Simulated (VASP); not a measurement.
# HgPt (Pmmm) in VASP: further runs

HgPt is run at these levels: PBEsol; tasks: single point.

All numbers are computed with VASP 6.6.1; they aren't measurements. Logs are shortened: lines on timing, memory, paths and dates and some standing lists are left out, and cuts for length are marked.

## Step 1: The cell of the first run

Symmetry: Pmmm, No. 47, orthorhombic system. Conventional cell: a = 2.860 Å, b = 3.082 Å, c = 3.825 Å, α = 90.00°, β = 90.00°, γ = 90.00°. Within 3.9 Å of Hg (site symmetry mmm) lie 8 Pt at 2.84 Å and 6 Hg at 2.86 to 3.83 Å. Within 3.9 Å of Pt (site symmetry mmm) lie 8 Hg at 2.84 Å and 6 Pt at 2.86 to 3.83 Å.

## Step 2: Single point, PBEsol (strain +0.0375 x Voigt [1, -1, 0, 0, 0, 0])

Input file INCAR:

```
ALGO = Fast
EDIFF = 1E-6
ENCUT = 520
GGA = PS
ISIF = 2
ISMEAR = 0
LASPH = True
LCHARG = False
LREAL = False
LWAVE = False
NBANDS = 18
NELM = 60
PREC = Accurate
SIGMA = 0.15
```

Input file KPOINTS:

```
k-points
0
Gamma
  16 16 12
```

Input file POSCAR:

```
HgPt
1.0
    3.0824125000      0.0000000000      0.0000000000
    0.0000000000      2.8595875000      0.0000000000
    0.0000000000      0.0000000000      3.8250000000
Hg Pt
1 1
Direct
    0.0000000000      0.0000000000      0.0000000000
    0.5000000000      0.5000000000      0.5000000000
```

Potentials or basis: VASP PAW PBE potentials, release 64 (Hg, Pt).

Command:

```
$ cat potpaw_PBE.64/Hg/POTCAR potpaw_PBE.64/Pt/POTCAR > POTCAR
$ mpirun -np 1 vasp_std > vasp.out
```

OUTCAR:

```text
EDIFF = 1E-6
   ENCUT = 520
   GGA = PS
   ISIF = 2
   ISMEAR = 0
   LASPH = True
   LREAL = False
   NELM = 60
   PREC = Accurate

 ion  position               nearest neighbor table
   1  0.000  0.000  0.000-   2 2.84   2 2.84   2 2.84   2 2.84   2 2.84   2 2.84   2 2.84   2 2.84

   2  0.500  0.500  0.500-   1 2.84   1 2.84   1 2.84   1 2.84   1 2.84   1 2.84   1 2.84   1 2.84

  LATTYP: Found a simple orthorhombic cell.
 ALAT       =     2.8595875000
 B/A-ratio  =     1.0779220779
 C/A-ratio  =     1.3376055113

  Lattice vectors:

 A1 = (   0.0000000000,  -2.8595875000,   0.0000000000)
 A2 = (   3.0824125000,   0.0000000000,   0.0000000000)
 A3 = (   0.0000000000,   0.0000000000,   3.8250000000)

Analysis of symmetry for initial positions (statically):
=====================================================================
 Subroutine PRICEL returns:
 Original cell was already a primitive cell.

 Routine SETGRP: Setting up the symmetry group for a
 simple orthorhombic supercell.

 Subroutine GETGRP returns: Found  8 space group operations
 (whereof  8 operations were pure point group operations)
 out of a pool of  8 trial point group operations.

The static configuration has the point symmetry D_2h.

Analysis of symmetry for dynamics (positions and initial velocities):
=====================================================================
 Subroutine PRICEL returns:
 Original cell was already a primitive cell.

 Routine SETGRP: Setting up the symmetry group for a
 simple orthorhombic supercell.

 Subroutine GETGRP returns: Found  8 space group operations
 (whereof  8 operations were pure point group operations)
 out of a pool of  8 trial point group operations.

The dynamic configuration has the point symmetry D_2h.

 Subroutine INISYM returns: Found  8 space group operations
 (whereof  8 operations are pure point group operations),
 and found     1 'primitive' translations

----------------------------------------------------------------------------------------

                                     Primitive cell

  volume of cell :      33.7152

  direct lattice vectors                    reciprocal lattice vectors
     3.082412500  0.000000000  0.000000000     0.324421212  0.000000000  0.000000000
     0.000000000  2.859587500  0.000000000     0.000000000  0.349700787  0.000000000
     0.000000000  0.000000000  3.825000000     0.000000000  0.000000000  0.261437908

  length of vectors
     3.082412500  2.859587500  3.825000000     0.324421212  0.349700787  0.261437908

  position of ions in fractional coordinates (direct lattice)
     0.000000000  0.000000000  0.000000000
     0.500000000  0.500000000  0.500000000

  ion indices of the primitive-cell ions
   primitive index   ion index
                 1           1
                 2           2

----------------------------------------------------------------------------------------

 KPOINTS: k-points

Automatic generation of k-mesh.
 Grid dimensions read from file:
 generate k-points for:   16   16   12

 Generating k-lattice:

  Cartesian coordinates                     Fractional coordinates (reciprocal lattice)
     0.020276326  0.000000000  0.000000000     0.062500000  0.000000000  0.000000000
     0.000000000  0.021856299  0.000000000     0.000000000  0.062500000  0.000000000
     0.000000000  0.000000000  0.021786492     0.000000000  0.000000000  0.083333333

  Length of vectors
     0.020276326  0.021856299  0.021786492

  Shift w.r.t. Gamma in fractional coordinates (k-lattice)
     0.000000000  0.000000000  0.000000000

 Subroutine IBZKPT returns following result:
 ===========================================

 Found    567 irreducible k-points:

 Following reciprocal coordinates:
            Coordinates               Weight
  0.000000  0.000000  0.000000      1.000000
  0.062500  0.000000  0.000000      2.000000
  0.125000  0.000000  0.000000      2.000000
  0.187500  0.000000  0.000000      2.000000
  0.250000  0.000000  0.000000      2.000000
  0.312500  0.000000  0.000000      2.000000
[... 16 lines left out ...]
  0.250000  0.125000  0.000000      4.000000
  0.312500  0.125000  0.000000      4.000000
 [... further k-points ...]
   k-points           NKPTS =    567   k-points in BZ     NKDIM =    567   number of bands    NBANDS=     18
   number of dos      NEDOS =    301   number of ions     NIONS =      2
   total plane-waves  NPLWV =  16128
   dimension x,y,z NGX =    24 NGY =   24 NGZ =   28
   dimension x,y,z NGXF=    48 NGYF=   48 NGZF=   56
   ions per type =               1   1
   NGX,Y,Z   is equivalent  to a cutoff of  12.94, 13.95, 12.17 a.u.
   NGXF,Y,Z  is equivalent  to a cutoff of  25.89, 27.91, 24.34 a.u.
 SYSTEM =  unknown system
   PREC   = accura    normal or accurate (medium, high low for compatibility)
   ISTART =      0    job   : 0-new  1-cont  2-samecut
   ICHARG =      2    charge: 1-file 2-atom 10-const
   ISPIN  =      1    spin polarized calculation?
   LNONCOLLINEAR =      F non collinear calculations
   LSORBIT =      F    spin-orbit coupling
   LASPH  =      T    aspherical Exc in radial PAW
   ENCUT  =  520.0 eV  38.22 Ry    6.18 a.u.   5.73  5.32  7.11*2*pi/ulx,y,z
   NELM   =     60;   NELMIN=  2; NELMDL= -5     # of ELM steps
   EDIFF  = 0.1E-05   stopping-criterion for ELM
   LREAL  =      F    real-space projection
   EDIFFG = 0.1E-04   stopping-criterion for IOM
   NSW    =      0    number of steps for IOM
   IBRION =     -1    ionic relax: 0-MD 1-quasi-New 2-CG
   NFREE  =      0    steps in history (QN), initial steepest desc. (CG)
   ISIF   =      2    stress and relaxation
   ISYM   =      2    0-nonsym 1-usesym 2-fastsym
   POTIM  = 0.5000    time-step for ionic-motion
   TEBEG  =    0.0;   TEEND  =   0.0 temperature during run
   PSTRESS=    0.0 pullay stress
   NELECT =      22.0000    total number of electrons
   NUPDOWN=      -1.0000    fix difference up-down
   EMIN   =  10.00;   EMAX   =-10.00  energy-range for DOS
   EFERMI =   0.00;   METHOD = LEGACY
   ISMEAR =     0;   SIGMA  =   0.15  broadening in eV -4-tet -1-fermi 0-gaus
   EFERMI_NEDOS =   21; number of points for ismear=-14 and -15
   IALGO  =     68    algorithm
   IMIX   =      4    mixing-type and parameters
     AMIX     =   0.40;   BMIX     =  1.00
     AMIX_MAG =   1.60;   BMIX_MAG =  1.00
  volume/ion in A,a.u.               =      16.86       113.76
  Fermi-wavevector in a.u.,A,eV,Ry     =   1.419953  2.683321 27.432958  2.016266
  Thomas-Fermi vector in A             =   2.540919
   LORBIT       =      0    0 simple, 1 ext, 2 COOP (PROOUT), +10 PAW based schemes
   GGA     = PS    functional components
   LHFCALC =     F    Hartree Fock is set to
   AEXX    =    0.0000 exact exchange contribution
   IVDW    =     0    specifies the selected vdW correction
   LEPSILON=     F    determine dielectric tensor
   LRPA    =     F    only Hartree local field effects (RPA)
 non-spin polarized calculation
 RMM-DIIS sequential band-by-band and
 Gauss-broadening in eV      SIGMA  =   0.15
  energy-cutoff  :      520.00
  volume of cell :       33.72
 maximum number of plane-waves:       926
 NGX is ok and might be reduce to    24
   NGX = 11   NGY = 11   NGZ = 15

 number of electron      21.9999996 magnetization

 Free energy of the ion-electron system (eV)
  ---------------------------------------------------
  ext. energy  EPLUGINS =         0.00000000
  ---------------------------------------------------
  free energy    TOTEN  =        -7.48745155 eV

  energy without entropy =       -7.48063998  energy(sigma->0) =       -7.48404576

 E-fermi :   7.3515     XC(G=0): -12.9538

 val. band max:        7.3511273223   @ k =   0.3750   0.3125   0.3333
 cond. band min:       7.3617389131   @ k =   0.3125   0.3125   0.4167
 fundamental gap:      0.0106115909
 Fermi energy:         7.3515377954

 k-point     1 :       0.0000    0.0000    0.0000
  band No.  band energies     occupation
      1      -3.4022      2.00000
      2      -1.5726      2.00000
      3      -1.2493      2.00000
      4       0.0439      2.00000
      5       0.4637      2.00000
      6       0.9257      2.00000
[... 10 lines left out ...]
     17      22.6642      0.00000
     18      24.2735      0.00000

 k-point     2 :       0.0625    0.0000    0.0000
  band No.  band energies     occupation
      1      -3.3254      2.00000
      2      -1.5496      2.00000
      3      -1.2030      2.00000
      4       0.0250      2.00000
      5       0.4750      2.00000
      6       0.9070      2.00000
[... 10 lines left out ...]
     17      23.0475      0.00000
     18      23.9131      0.00000

 k-point     3 :       0.1250    0.0000    0.0000
  band No.  band energies     occupation
      1      -3.1009      2.00000
      2      -1.4818      2.00000
      3      -1.0666      2.00000
      4      -0.0280      2.00000
      5       0.5077      2.00000
      6       0.8543      2.00000
[... 10 lines left out ...]
     17      23.0372      0.00000
     18      24.1013      0.00000

 k-point     4 :       0.1875    0.0000    0.0000
  band No.  band energies     occupation
      1      -2.7495      2.00000
      2      -1.3683      2.00000
      3      -0.8494      2.00000
      4      -0.1060      2.00000
      5       0.5576      2.00000
      6       0.7765      2.00000
[... 375 lines left out ...]
      4      -0.1303      2.00000
      5       0.3734      2.00000
      6       0.6126      2.00000
[... 10 lines left out ...]
     17      22.7028      0.00000
     18      25.1109      0.00000

 k-point    23 :       0.2500    0.1250    0.0000
  band No.  band energies     occupation
      1      -1.9509      2.00000
      2      -0.9911      2.00000
      3      -0.5280      2.00000
      4      -0.2438      2.00000
      5       0.3801      2.00000
      6       0.5529      2.00000
[... 10 lines left out ...]
     17      22.2757      0.00000
     18      24.6466      0.00000

 k-point    24 :       0.3125    0.1250    0.0000
  band No.  band energies     occupation
      1      -1.5435      2.00000
      2      -0.8107      2.00000
      3      -0.3473      2.00000
      4      -0.2847      2.00000
      5       0.3712      2.00000
      6       0.6051      2.00000
[... 10 lines left out ...]
     17      21.3508      0.00000
     18      23.7375      0.00000

 [... further k-points ...]
[... 5 lines left out ...]
  --------------------------------------------------------------------------------------
  -------------------------------------------------------------------------------------
  Total        0.1333289      2.1614866      1.0218132      0.0000000      0.0000000      0.0000000
  in kB        6.3359135    102.7158709     48.5575224      0.0000000      0.0000000      0.0000000
  external PRESSURE =      52.5364356 kB  Pullay stress =       0.0000000 kB

 VOLUME and BASIS-vectors are now :
 -----------------------------------------------------------------------------
  energy-cutoff  :      520.00
  volume of cell :       33.72
      direct lattice vectors                 reciprocal lattice vectors
     3.082412500  0.000000000  0.000000000     0.324421212  0.000000000  0.000000000
     0.000000000  2.859587500  0.000000000     0.000000000  0.349700787  0.000000000
     0.000000000  0.000000000  3.825000000     0.000000000  0.000000000  0.261437908

 POSITION                                       TOTAL-FORCE (eV/Angst)
 -----------------------------------------------------------------------------------
      0.00000      0.00000      0.00000         0.000000      0.000000      0.000000
      1.54121      1.42979      1.91250         0.000000      0.000000      0.000000
 -----------------------------------------------------------------------------------
    total drift:                                0.000000      0.000000     -0.000000

  FREE ENERGIE OF THE ION-ELECTRON SYSTEM (eV)
  ---------------------------------------------------
  free  energy   TOTEN  =        -7.4874515476 eV

  energy  without entropy=       -7.4806399794  energy(sigma->0) =       -7.48404576
```

Run time: 92 s. Hardware: 1 thread of Intel Xeon 6975P-C (Granite Rapids), shared host; peak memory 0.44 GiB.

What came out:

```yaml
Free_energy: -7.4875 eV
Pressure: 5.3 GPa
Band_gap_on_the_k_mesh: zero (bands 11 and 12 overlap by 3.89 eV)
```

Stress tensor (GPa, compression positive):
```
 0.63  0.00  0.00
 0.00 10.27  0.00
 0.00  0.00  4.86
```

Caveat: the cell differs from its parent crystal (strain +0.0375 x Voigt [1, -1, 0, 0, 0, 0]); the cell stands under pressure; the PAW data sets were made with another functional, which shifts forces and pressure a little; spin-orbit coupling is left out, which moves the levels of the heavy elements.

## Step 3: Single point, PBEsol (strain +0.0225 x Voigt [1, -1, 0, 0, 0, 0])

Input file INCAR:

```
SYSTEM = HgPt
ALGO = Fast
EDIFF = 1E-7
ENCUT = 520
GGA = PS
ISIF = 2
ISMEAR = 0
LASPH = .True.
LCHARG = .True.
LELF = .True.
LREAL = .False.
LVHAR = .True.
LWAVE = .False.
NBANDS = 18
NELM = 60
PREC = Accurate
SIGMA = 0.15
```

Input file KPOINTS:

```
k-points
0
Gamma
  16 16 12
  0 0 0
```

Input file POSCAR:

```
HgPt
1.0
    3.0378475000      0.0000000000      0.0000000000
    0.0000000000      2.9041525000      0.0000000000
    0.0000000000      0.0000000000      3.8250000000
Hg Pt
1 1
Direct
    0.0000000000      0.0000000000      0.0000000000
    0.5000000000      0.5000000000      0.5000000000
```

Potentials or basis: VASP PAW PBE potentials, release 64 (Hg, Pt).

Command:

```
$ cat potpaw_PBE.64/Hg/POTCAR potpaw_PBE.64/Pt/POTCAR > POTCAR
$ mpirun -np 1 vasp_std > vasp.out
```

Wall time 1.8 min (1 thread of Intel Xeon 6975P-C (Granite Rapids), shared host); peak memory 0.44 GiB.

Results (log left out):

```
Free energy            : -7.5127 eV
Pressure               : 4.7 GPa
Band gap on the k mesh : zero (bands 11 and 12 overlap by 3.89 eV)
```

Stress tensor (GPa, compression positive):
```
1.65 0.00 0.00
0.00 7.37 0.00
0.00 0.00 4.98
```

Levels at points of the mesh, in eV from the Fermi level:
| k point | band 8 | band 9 | band 10 | band 11 | band 12 | band 13 | band 14 | band 15 |
| --- | --- | --- | --- | --- | --- | --- | --- | --- |
| (0.00, 0.00, 0.00) | -3.01 | -1.24 | -1.13 | -0.91 | 1.51 | 6.73 | 7.59 | 9.17 |
| (0.50, 0.00, 0.00) | -4.05 | -3.89 | -2.21 | -1.63 | 0.41 | 8.64 | 9.88 | 9.98 |
| (0.00, 0.50, 0.00) | -3.77 | -3.21 | -2.67 | -1.86 | 1.15 | 8.92 | 9.89 | 10.47 |
| (0.50, 0.50, 0.00) | -1.50 | -1.48 | -0.31 | -0.15 | -0.05 | 4.07 | 5.30 | 9.38 |
| (0.00, 0.00, 0.50) | -4.48 | -2.46 | -2.38 | -2.08 | -1.08 | 12.96 | 13.55 | 13.92 |
| (0.50, 0.00, 0.50) | -2.08 | -1.50 | -1.43 | -1.19 | -1.12 | 2.53 | 2.75 | 13.76 |
| (0.00, 0.50, 0.50) | -1.85 | -1.72 | -1.24 | -1.12 | -0.97 | 2.81 | 3.51 | 13.06 |
| (0.50, 0.50, 0.50) | -4.45 | -1.69 | -0.06 | 1.69 | 5.14 | 5.84 | 5.84 | 6.05 |

Caveat: the cell differs from its parent crystal (strain +0.0225 x Voigt [1, -1, 0, 0, 0, 0]); the cell stands under pressure; the PAW data sets were made with another functional, which shifts forces and pressure a little; spin-orbit coupling is left out, which moves the levels of the heavy elements.

[end of part 1 of 2]
